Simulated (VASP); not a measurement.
# NbB2 (P6/mmm) in VASP: a series of runs

One crystal, NbB2, is run at these levels: r2SCANh+rVV10, PBEsol; tasks: relaxation of cell and atoms, relaxation of the atoms, single point.

Everything below comes from runs of VASP 6.6.1. Logs are shortened: lines on timing, memory, paths and dates and some standing lists are left out, and cuts for length are marked.

### Step 1. The structure

The structure is hexagonal, space group P6/mmm (No. 191). The conventional cell has a = 3.086 Å, b = 3.086 Å, c = 3.306 Å, α = 90.00°, β = 90.00°, γ = 120.00°. Nb (site symmetry 6/mmm) is surrounded by 12 B at 2.43 Å. B (site symmetry -6m2) is surrounded by 3 B at 1.78 Å.

### Step 2. Relaxation of cell and atoms, r2SCANh+rVV10

The input, POSCAR:

```
NbB2
1.0
    3.0860000000      0.0000000000      0.0000000000
   -1.5430000000      2.6725543961      0.0000000000
    0.0000000000      0.0000000000      3.3060000000
Nb B
1 2
Direct
    0.0000000000      0.0000000000      0.0000000000
    0.6666666667      0.3333333333      0.5000000000
    0.3333333333      0.6666666667      0.5000000000
```

The input, INCAR.step1:

```
SYSTEM = NbB2
PREC     = Accurate       ! precision mode
ENCUT    = 630            ! plane-wave cutoff, eV
EDIFF    = 1E-5           ! SCF threshold, eV
ISMEAR   = 0              ! smearing method
SIGMA    = 0.01           ! smearing width, eV
LREAL    = .False.        ! projectors in reciprocal space
LASPH    = .True.         ! aspherical terms in the spheres
NELM     = 60             ! most SCF steps
ALGO     = Normal         ! electronic algorithm
LWAVE    = .True.         ! write WAVECAR
LCHARG   = .False.        ! write CHGCAR
GGA      = PE             ! functional
```

The input, INCAR.step2:

```
SYSTEM = NbB2
PREC     = Accurate       ! precision mode
ENCUT    = 630            ! plane-wave cutoff, eV
EDIFF    = 1E-6           ! SCF threshold, eV
ISMEAR   = 0              ! smearing method
SIGMA    = 0.01           ! smearing width, eV
LREAL    = .False.        ! projectors in reciprocal space
LASPH    = .True.         ! aspherical terms in the spheres
NELM     = 60             ! most SCF steps
ALGO     = Normal         ! electronic algorithm
ISIF     = 3              ! what is computed and relaxed
LWAVE    = .False.        ! write WAVECAR
LCHARG   = .False.        ! write CHGCAR
METAGGA  = R2SCAN         ! meta-GGA
LHFCALC  = .True.         ! exact exchange
AEXX     = 0.1            ! exact-exchange fraction
LMIXTAU  = .True.       
PRECFOCK = Fast         
HFRCUT   = -1           
LUSE_VDW = .True.       
IVDW_NL  = 2            
BPARAM   = 11.95        
CPARAM   = 0.0093       
IBRION   = 2              ! ionic algorithm
NSW      = 40             ! ionic steps
EDIFFG   = 0.001          ! ionic threshold
ISTART   = 1
```

The input, KPOINTS:

```
Automatic mesh
0
Gamma
  2 2 2
  0 0 0
```

Potentials or basis: VASP PAW PBE potentials, release 64 (Nb_sv_GW, B_GW).

Run with:

```console
> cat potpaw_PBE.64/Nb_sv_GW/POTCAR potpaw_PBE.64/B_GW/POTCAR > POTCAR
> cp INCAR.step1 INCAR
> mpirun -np 1 vasp_std > vasp.out
> cp INCAR.step2 INCAR
> mpirun -np 1 vasp_std > vasp.out
```

OUTCAR:

```text
SYSTEM = NbB2
   PREC = Accurate
   ENCUT = 630
   EDIFF = 1E-6
   ISMEAR = 0
   LREAL = .False.
   LASPH = .True.
   NELM = 60
   ISIF = 3
   METAGGA = R2SCAN
   LHFCALC = .True.
   AEXX = 0.1
   PRECFOCK = Fast
   IVDW_NL = 2
   BPARAM = 11.95
   IBRION = 2
   NSW = 40
   EDIFFG = 0.001
   ISTART = 1

 ion  position               nearest neighbor table
   1  0.000  0.000  0.000-
   2  0.667  0.333  0.500-   3 1.78   3 1.78   3 1.78
   3  0.333  0.667  0.500-   2 1.78   2 1.78   2 1.78

  LATTYP: Found a hexagonal cell.
 ALAT       =     3.0860000000
 C/A-ratio  =     1.0712896954

  Lattice vectors:

 A1 = (   3.0860000000,   0.0000000000,   0.0000000000)
 A2 = (  -1.5430000000,   2.6725543961,   0.0000000000)
 A3 = (   0.0000000000,   0.0000000000,   3.3060000000)

Analysis of symmetry for initial positions (statically):
=====================================================================
 Subroutine PRICEL returns:
 Original cell was already a primitive cell.

 Routine SETGRP: Setting up the symmetry group for a
 hexagonal supercell.

 Subroutine GETGRP returns: Found 24 space group operations
 (whereof 24 operations were pure point group operations)
 out of a pool of 24 trial point group operations.

The static configuration has the point symmetry D_6h.

Analysis of symmetry for dynamics (positions and initial velocities):
=====================================================================
 Subroutine PRICEL returns:
 Original cell was already a primitive cell.

 Routine SETGRP: Setting up the symmetry group for a
 hexagonal supercell.

 Subroutine GETGRP returns: Found 24 space group operations
 (whereof 24 operations were pure point group operations)
 out of a pool of 24 trial point group operations.

The dynamic configuration has the point symmetry D_6h.

 Subroutine INISYM returns: Found 24 space group operations
 (whereof 24 operations are pure point group operations),
 and found     1 'primitive' translations

----------------------------------------------------------------------------------------

                                     Primitive cell

  volume of cell :      27.2662

  direct lattice vectors                    reciprocal lattice vectors
     3.086000000  0.000000000  0.000000000     0.324044070  0.187086931  0.000000000
    -1.543000000  2.672554396  0.000000000     0.000000000  0.374173862  0.000000000
     0.000000000  0.000000000  3.306000000     0.000000000  0.000000000  0.302480339

  length of vectors
     3.086000000  3.086000000  3.306000000     0.374173862  0.374173862  0.302480339

  position of ions in fractional coordinates (direct lattice)
     0.000000000  0.000000000  0.000000000
     0.666666667  0.333333333  0.500000000
     0.333333333  0.666666667  0.500000000

  ion indices of the primitive-cell ions
   primitive index   ion index
                 1           1
                 2           2
                 3           3

----------------------------------------------------------------------------------------

 KPOINTS: Automatic mesh

Automatic generation of k-mesh.
 Grid dimensions read from file:
 generate k-points for:    2    2    2

 Generating k-lattice:

  Cartesian coordinates                     Fractional coordinates (reciprocal lattice)
     0.162022035  0.093543466  0.000000000     0.500000000  0.000000000  0.000000000
     0.000000000  0.187086931  0.000000000     0.000000000  0.500000000  0.000000000
     0.000000000  0.000000000  0.151240169     0.000000000  0.000000000  0.500000000

  Length of vectors
     0.187086931  0.187086931  0.151240169

  Shift w.r.t. Gamma in fractional coordinates (k-lattice)
     0.000000000  0.000000000  0.000000000

 Subroutine IBZKPT returns following result:
 ===========================================

 Found      4 irreducible k-points:

 Following reciprocal coordinates:
            Coordinates               Weight
  0.000000  0.000000  0.000000      1.000000
  0.500000 -0.000000  0.000000      3.000000
  0.000000  0.000000  0.500000      1.000000
  0.500000 -0.000000  0.500000      3.000000
   k-points           NKPTS =      4   k-points in BZ     NKDIM =      8   number of bands    NBANDS=     13
   number of dos      NEDOS =    301   number of ions     NIONS =      3
   total plane-waves  NPLWV =  21952
   dimension x,y,z NGX =    28 NGY =   28 NGZ =   28
   dimension x,y,z NGXF=    56 NGYF=   56 NGZF=   56
   ions per type =               1   2
   NGX,Y,Z   is equivalent  to a cutoff of  15.08, 15.08, 14.08 a.u.
   NGXF,Y,Z  is equivalent  to a cutoff of  30.17, 30.17, 28.16 a.u.
 SYSTEM =  NbB2
   PREC   = accura    normal or accurate (medium, high low for compatibility)
   ISTART =      1    job   : 0-new  1-cont  2-samecut
   ICHARG =      0    charge: 1-file 2-atom 10-const
   ISPIN  =      1    spin polarized calculation?
   LNONCOLLINEAR =      F non collinear calculations
   LSORBIT =      F    spin-orbit coupling
   LASPH  =      T    aspherical Exc in radial PAW
   ENCUT  =  630.0 eV  46.30 Ry    6.80 a.u.   6.32  6.32  6.77*2*pi/ulx,y,z
   NELM   =     60;   NELMIN=  2; NELMDL=  0     # of ELM steps
   EDIFF  = 0.1E-05   stopping-criterion for ELM
   LREAL  =      F    real-space projection
   EDIFFG = 0.1E-02   stopping-criterion for IOM
   NSW    =     40    number of steps for IOM
   IBRION =      2    ionic relax: 0-MD 1-quasi-New 2-CG
   NFREE  =      1    steps in history (QN), initial steepest desc. (CG)
   ISIF   =      3    stress and relaxation
   ISYM   =      3    0-nonsym 1-usesym 2-fastsym
   POTIM  = 0.5000    time-step for ionic-motion
   TEBEG  =    0.0;   TEEND  =   0.0 temperature during run
   PSTRESS=    0.0 pullay stress
   NELECT =      19.0000    total number of electrons
   NUPDOWN=      -1.0000    fix difference up-down
   EMIN   =  10.00;   EMAX   =-10.00  energy-range for DOS
   EFERMI =   0.00;   METHOD = LEGACY
   ISMEAR =     0;   SIGMA  =   0.01  broadening in eV -4-tet -1-fermi 0-gaus
   EFERMI_NEDOS =   21; number of points for ismear=-14 and -15
   IALGO  =     38    algorithm
   IMIX   =      1    mixing-type and parameters
     AMIX     =   0.40;   BMIX     =  1.00
     AMIX_MAG =   1.60;   BMIX_MAG =  1.00
  volume/ion in A,a.u.               =       9.09        61.33
  Fermi-wavevector in a.u.,A,eV,Ry     =   1.451390  2.742730 28.661138  2.106534
  Thomas-Fermi vector in A             =   2.568893
   LORBIT       =      0    0 simple, 1 ext, 2 COOP (PROOUT), +10 PAW based schemes
   METAGGA = R2SCAN    functional components
   LHFCALC =     T    Hartree Fock is set to
   PRECFOCK=fast      Normal, Fast or Accurate (Low or Medium for compatibility)
   ENCUT4O =  -1.0   cutoff for four orbital integrals eV
   NKREDX  =     1    reduce k-point grid by
   NKREDY  =     1    reduce k-point grid by
   NKREDZ  =     1    reduce k-point grid by
   AEXX    =    0.1000 exact exchange contribution
   HFSCREEN=    0.0000 screening length (either q_TF or 0.3 A-1)
   HFSCREENC=   0.0000 screening length for correlation (either q_TF or 0.3 A-1)
   ENCUTFOCK=  -1.0 apply spherical cutoff to Coloumb kernel
   IVDW_NL    =     2    kernel type
   BPARAM     =11.9500
   IVDW    =     0    specifies the selected vdW correction
   LEPSILON=     F    determine dielectric tensor
   LRPA    =     F    only Hartree local field effects (RPA)
 conjugate gradient relaxation of ions
 non-spin polarized calculation
 Gauss-broadening in eV      SIGMA  =   0.01
  energy-cutoff  :      630.00
  volume of cell :       27.27
 maximum number of plane-waves:       998
 NGX is ok and might be reduce to    28
  NGX = 14; NGY = 14; NGZ = 16

--------------------------------------- Ionic step        1  -------------------------------------------

 number of electron      19.0000001 magnetization

 Free energy of the ion-electron system (eV)
  ---------------------------------------------------
  ext. energy  EPLUGINS =         0.00000000
  ---------------------------------------------------
  free energy    TOTEN  =       -42.75011612 eV

  energy without entropy =      -42.74818785  energy(sigma->0) =      -42.74915199

------------------------ aborting loop because EDIFF is reached ----------------------------------------

  FORCE on cell =-STRESS in cart. coord.  units (eV):
  Direction    XX          YY          ZZ          XY          YZ          ZX
  --------------------------------------------------------------------------------------
  -------------------------------------------------------------------------------------
  Total        1.8427518      1.8427518     -3.2702538      0.0000000     -0.0000000      0.0000000
  in kB      108.2809636    108.2809636   -192.1616493      0.0000000     -0.0000000      0.0000000
  external PRESSURE =       8.1334260 kB  Pullay stress =       0.0000000 kB
[... 133 lines left out ...]
  energy  without entropy=      -42.8455124645  energy(sigma->0) =      -42.84647660

--------------------------------------- Ionic step        5  -------------------------------------------

 number of electron      18.9999999 magnetization

 Free energy of the ion-electron system (eV)
  ---------------------------------------------------
  ext. energy  EPLUGINS =         0.00000000
  ---------------------------------------------------
  free energy    TOTEN  =       -42.84881790 eV

  energy without entropy =      -42.84688962  energy(sigma->0) =      -42.84785376

 E-fermi :  13.1361     XC(G=0): -12.9608

 val. band max:       10.9138116557   @ k =   0.0000   0.0000   0.5000
 cond. band min:      13.1391390651   @ k =   0.5000  -0.0000   0.0000
 fundamental gap:      2.2253274094
 Fermi energy:        13.1360933632

 k-point     1 :       0.0000    0.0000    0.0000
  band No.  band energies     occupation
      1     -46.7202      2.00000
      2     -21.5960      2.00000
      3     -21.2757      2.00000
      4     -21.2757      2.00000
      5      -3.2881      2.00000
      6       7.1392      2.00000
      7       7.1392      2.00000
      8       7.7566      2.00000
      9       9.5985      2.00000
     10      14.1330      0.00000
     11      14.1330      0.00000
     12      16.7196      0.00000
     13      16.8663      0.00000
[... 76 lines left out ...]
  FREE ENERGIE OF THE ION-ELECTRON SYSTEM (eV)
  ---------------------------------------------------
  free  energy   TOTEN  =       -42.8488178962 eV

  energy  without entropy=      -42.8468896172  energy(sigma->0) =      -42.84785376

 reached required accuracy - stopping structural energy minimisation
```

Run time: 7.3 min. Hardware: 1 thread of Intel Xeon Platinum 8375C at 2.90GHz (Ice Lake), shared host; peak memory 0.27 GiB.

The run converged, but some of its settings lie outside the range that counts as converged, so its numbers aren't taken as properties of the crystal.

What came out:

```yaml
Free_energy: -42.8488 eV
Relaxed_volume: 9.07 Å³/atom
Relaxed_cell: a = 3.144 Å, b = 3.144 Å, c = 3.180 Å, α = 90.00°, β = 90.00°, γ = 120.00°
Space_group_after_relaxing_to_0.05_Å: P6/mmm (No. 191)
Energy_gained_by_relaxing: 32.9 meV/atom
Ionic_steps: 5
Pressure_after_relaxing: 0.0 GPa
Band_gap_on_the_k_mesh: none (metal or under the smearing width)
```

Caveat: the k mesh is coarse (spacing up to 1.18 Å⁻¹), so the values aren't converged, least of all with exact exchange; the PAW data sets were made with another functional, which shifts forces and pressure a little; pairwise dispersion overbinds metals, which lowers pressure and volume.

[end of part 1 of 2]
